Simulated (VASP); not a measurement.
# K3CO (I4mm) in VASP: single point with PBEsol

Aim: the single point of K3CO with PBEsol.

Everything below comes from runs of VASP 6.6.1. Logs are shortened: lines on timing, memory, paths and dates and some standing lists are left out, and cuts for length are marked.

### 1 The cell of the first run

The structure is tetragonal, space group I4mm (No. 107). The conventional cell has a = 7.238 Å, b = 7.238 Å, c = 10.236 Å, α = 90.00°, β = 90.00°, γ = 90.00°. K (site symmetry m) has 2 O at 2.56 Å and 4 C at 3.50 to 3.74 Å and 8 K at 3.59 to 3.65 Å within 3.8 Å. Within 3.4 Å of K (site symmetry 2mm) lie 2 O at 2.55 to 2.57 Å. C (site symmetry 4mm) has 12 K at 3.50 to 3.74 Å and 8 O at 4.36 to 4.51 Å within 4.6 Å. C (site symmetry 4mm) has 12 K at 3.61 to 3.63 Å and 8 O at 4.43 to 4.44 Å within 4.7 Å. O (site symmetry 2mm) has 6 K at 2.55 to 2.57 Å within 3.4 Å.

### 2 Single point, PBEsol, collinear spin

The input, INCAR:

```
  PREC = Accurate
  ENCUT = 520
  EDIFF = 1E-6
  ISMEAR = 0
  SIGMA = 0.02
  LREAL = False
  LASPH = True
  NELM = 150
  ALGO = Normal
  ISIF = 2
  LWAVE = False
  LCHARG = True
  ISPIN = 2
  MAGMOM = 0 0 0 0 0 0 2.64 -2.64 0 0
  LORBIT = 11
  GGA = PS
  LVHAR = True
  NBANDS = 52
  KPAR = 4
```

The input, KPOINTS:

```
regular mesh
0
Gamma
  6 6 6
```

The input, POSCAR:

```
K3CO
1.0
    5.1179378756      5.1179378756      0.0000000000
    5.1179378756      0.0000000000      5.1179378756
    5.1179378756      0.0000000000     -5.1179378756
K C O
6 2 2
Direct
   -0.0034249603      0.2498858832      0.7498858832
   -0.0034249603      0.7535390771      0.2535390771
    0.5010578194      0.7494710903      0.7494710903
    0.5010578194      0.2494710903      0.2494710903
   -0.0034249603      0.2498858832      0.2535390771
   -0.0034249603      0.7535390771      0.7498858832
    0.5273547674      0.2363226163      0.7363226163
    0.5039736902      0.7480131549      0.2480131549
    0.0023950410     -0.0011975205     -0.0011975205
    0.0023950410      0.4988024795      0.4988024795
```

Potentials or basis: VASP PAW PBE potentials, release 64 (K_sv, C, O).

Launch:

```sh
cat potpaw_PBE.64/K_sv/POTCAR potpaw_PBE.64/C/POTCAR potpaw_PBE.64/O/POTCAR > POTCAR
mpirun -np 4 vasp_std > vasp.out
```

OUTCAR:

```text
PREC = Accurate
   ENCUT = 520
   EDIFF = 1E-6
   ISMEAR = 0
   LREAL = False
   LASPH = True
   NELM = 150
   ISIF = 2
   ISPIN = 2
   LORBIT = 11
   GGA = PS

 ion  position               nearest neighbor table
   1  0.997  0.250  0.750-   9 2.56  10 2.56   5 3.59   6 3.59   3 3.60   4 3.60   4 3.64   3 3.64
                             6 3.65   5 3.65
   2  0.997  0.754  0.254-   9 2.56  10 2.56   5 3.59   6 3.59   3 3.60   4 3.60   3 3.64   4 3.64
                             6 3.65   5 3.65
   3  0.501  0.749  0.749-   9 2.55  10 2.57   2 3.60   5 3.60   6 3.60   1 3.60   5 3.64   1 3.64
                             2 3.64   6 3.64
   4  0.501  0.249  0.249-  10 2.55   9 2.57   2 3.60   5 3.60   6 3.60   1 3.60   6 3.64   2 3.64
                             1 3.64   5 3.64
   5  0.997  0.250  0.254-   9 2.56  10 2.56   1 3.59   2 3.59   3 3.60   4 3.60   4 3.64   3 3.64
                             2 3.65   1 3.65
   6  0.997  0.754  0.750-   9 2.56  10 2.56   1 3.59   2 3.59   3 3.60   4 3.60   3 3.64   4 3.64
                             2 3.65   1 3.65
   7  0.527  0.236  0.736-
   8  0.504  0.748  0.248-
   9  0.002  0.999  0.999-   3 2.55   2 2.56   1 2.56   5 2.56   6 2.56   4 2.57
  10  0.002  0.499  0.499-   4 2.55   2 2.56   1 2.56   5 2.56   6 2.56   3 2.57

  LATTYP: Found a face centered cubic cell.
 ALAT       =    10.2358757512

  Lattice vectors:

 A1 = (   5.1179378756,   5.1179378756,   0.0000000000)
 A2 = (   5.1179378756,   0.0000000000,  -5.1179378756)
 A3 = (   0.0000000000,   5.1179378756,  -5.1179378756)

Analysis of symmetry for initial positions (statically):
=====================================================================
 Subroutine PRICEL returns:
 Original cell was already a primitive cell.

 Routine SETGRP: Setting up the symmetry group for a
 face centered cubic supercell.

 Subroutine GETGRP returns: Found  8 space group operations
 (whereof  4 operations were pure point group operations)
 out of a pool of 48 trial point group operations.

The static configuration has the point symmetry C_2v.
 The point group associated with its full space group is C_4v.

Analysis of symmetry for dynamics (positions and initial velocities):
=====================================================================
 Subroutine PRICEL returns:
 Original cell was already a primitive cell.

 Routine SETGRP: Setting up the symmetry group for a
 face centered cubic supercell.

 Subroutine GETGRP returns: Found  8 space group operations
 (whereof  4 operations were pure point group operations)
[... 182 lines left out ...]

 E-fermi :   0.4079     XC(G=0):  -7.6687

 val. band max:        0.2170878150   @ k =   0.0000   0.0000   0.0000
 cond. band min:       0.9498389538   @ k =   0.0000   0.5000   0.0000
 fundamental gap:      0.7327511389
 Fermi energy:         0.4079007035

 spin component 1

 k-point     1 :       0.0000    0.0000    0.0000
  band No.  band energies     occupation
      1     -29.5477      1.00000
      2     -29.4702      1.00000
      3     -29.4645      1.00000
      4     -29.4645      1.00000
      5     -29.4317      1.00000
      6     -29.4278      1.00000
[... 1237 lines left out ...]
     48       5.6498      0.00000
     49       5.8161      0.00000

 [... further k-points ...]

 spin component 2

 k-point     1 :       0.0000    0.0000    0.0000
  band No.  band energies     occupation
      1     -29.5476      1.00000
      2     -29.4703      1.00000
      3     -29.4642      1.00000
      4     -29.4642      1.00000
      5     -29.4316      1.00000
      6     -29.4276      1.00000
[... 1237 lines left out ...]
     48       5.6491      0.00000
     49       5.8236      0.00000

 [... further k-points ...]

 [bands above 49 left out]

------------------------ aborting loop because EDIFF is reached ----------------------------------------

  FORCE on cell =-STRESS in cart. coord.  units (eV):
  Direction    XX          YY          ZZ          XY          YZ          ZX
  --------------------------------------------------------------------------------------
  -------------------------------------------------------------------------------------
  Total        0.1900629      0.2159981      0.1900629      0.0000000      0.0000000      0.0000000
  in kB        1.1357763      1.2907600      1.1357763      0.0000000      0.0000000      0.0000000
  external PRESSURE =       1.1874376 kB  Pullay stress =       0.0000000 kB

 VOLUME and BASIS-vectors are now :
 -----------------------------------------------------------------------------
  energy-cutoff  :      520.00
  volume of cell :      268.11
      direct lattice vectors                 reciprocal lattice vectors
     5.117937876  5.117937876  0.000000000     0.000000000  0.195391195  0.000000000
     5.117937876  0.000000000  5.117937876     0.097695598 -0.097695598  0.097695598
     5.117937876  0.000000000 -5.117937876     0.097695598 -0.097695598 -0.097695598

 POSITION                                       TOTAL-FORCE (eV/Angst)
 -----------------------------------------------------------------------------------
     10.21718      5.10041     -2.55897        -0.004303     -0.004054      0.000000
     10.25457      5.10041      2.55897         0.004303     -0.004054      0.000000
     10.23588      2.56438      0.00000        -0.000000      0.002096      0.000000
      5.11794      2.56438      0.00000        -0.000000      0.002096      0.000000
      7.67691      5.10041     -0.01870         0.000000     -0.004054     -0.004303
     12.79484      5.10041      0.01870         0.000000     -0.004054      0.004303
      7.67691      2.69897     -2.55897        -0.000000      0.008570      0.000000
      7.67691      2.57931      2.55897        -0.000000      0.001550      0.000000
     10.23588      0.01226      0.00000         0.000000      0.000952      0.000000
      5.11794      0.01226      0.00000         0.000000      0.000952      0.000000
 -----------------------------------------------------------------------------------
    total drift:                                0.000001     -0.000892     -0.000000

  FREE ENERGIE OF THE ION-ELECTRON SYSTEM (eV)
  ---------------------------------------------------
  free  energy   TOTEN  =       -32.9384465230 eV

  energy  without entropy=      -32.9384465230  energy(sigma->0) =      -32.93844652

 total charge

# of ion       s       p       d       tot
------------------------------------------
    1        1.966   5.571   0.049   7.586
    2        1.966   5.571   0.049   7.586
    3        1.966   5.571   0.049   7.586
    4        1.966   5.571   0.049   7.586
    5        1.966   5.571   0.049   7.586
    6        1.966   5.571   0.049   7.586
    7        0.956   1.118   0.000   2.074
    8        0.956   1.117   0.000   2.073
    9        1.552   3.357   0.000   4.910
   10        1.552   3.357   0.000   4.910
--------------------------------------------------
tot         16.814  42.375   0.295  59.484

 magnetization (x)

# of ion       s       p       d       tot
------------------------------------------
    1        0.000   0.000   0.000   0.000
    2        0.000   0.000   0.000   0.000
    3       -0.000  -0.000  -0.000  -0.000
    4       -0.000  -0.000  -0.000  -0.000
    5        0.000   0.000   0.000   0.000
    6        0.000   0.000   0.000   0.000
    7        0.040   1.097   0.000   1.137
    8       -0.040  -1.096   0.000  -1.137
    9       -0.000   0.000   0.000   0.000
   10       -0.000   0.000   0.000   0.000
--------------------------------------------------
tot          0.000   0.001   0.000   0.001
```

stdout:

```text
POSCAR found type information on POSCAR K C O
 POSCAR found :  3 types and      10 ions
 scaLAPACK will be used
 -----------------------------------------------------------------------------
|                                                                             |
|                                                                             |
|     You enforced a specific xc type in the INCAR file but a different       |
|     I HOPE YOU KNOW WHAT YOU ARE DOING!                                     |
|                                                                             |
 -----------------------------------------------------------------------------

 LDA part: xc-table for (Slater+PW92), standard interpolation
 POSCAR, INCAR and KPOINTS ok, starting setup
 FFT: planning ... GRIDC
 FFT: planning ... GRID_SOFT
 FFT: planning ... GRID
 WAVECAR not read
 entering main loop
```

It took 5.2 min on 4 MPI ranks of AMD EPYC 7R13 (Zen 3), shared host; peak memory 0.87 GiB.

What came out:

- Free energy: -32.9384 eV
- Pressure: 0.1 GPa
- Largest force: 0.009 eV/Å
- Band gap on the k mesh: 0.73 eV
- Net moment: 0.00 μB per cell
- Site moments: K +0.00, -0.00 (each value once); C +1.14, -1.14; O +0.00 μB
- Valence electrons inside the program's atomic spheres: K 7.59; C 2.07; O 4.91

Forces in eV/Å, atoms in the order of the input:
```
K   -0.004 -0.004  0.000
K    0.004 -0.004  0.000
K    0.000  0.002  0.000
K    0.000  0.002  0.000
K    0.000 -0.004 -0.004
K    0.000 -0.004  0.004
C    0.000  0.009  0.000
C    0.000  0.002  0.000
O    0.000  0.001  0.000
O    0.000  0.001  0.000
```

Caveat: the PAW data sets were made with another functional, which shifts forces and pressure a little.
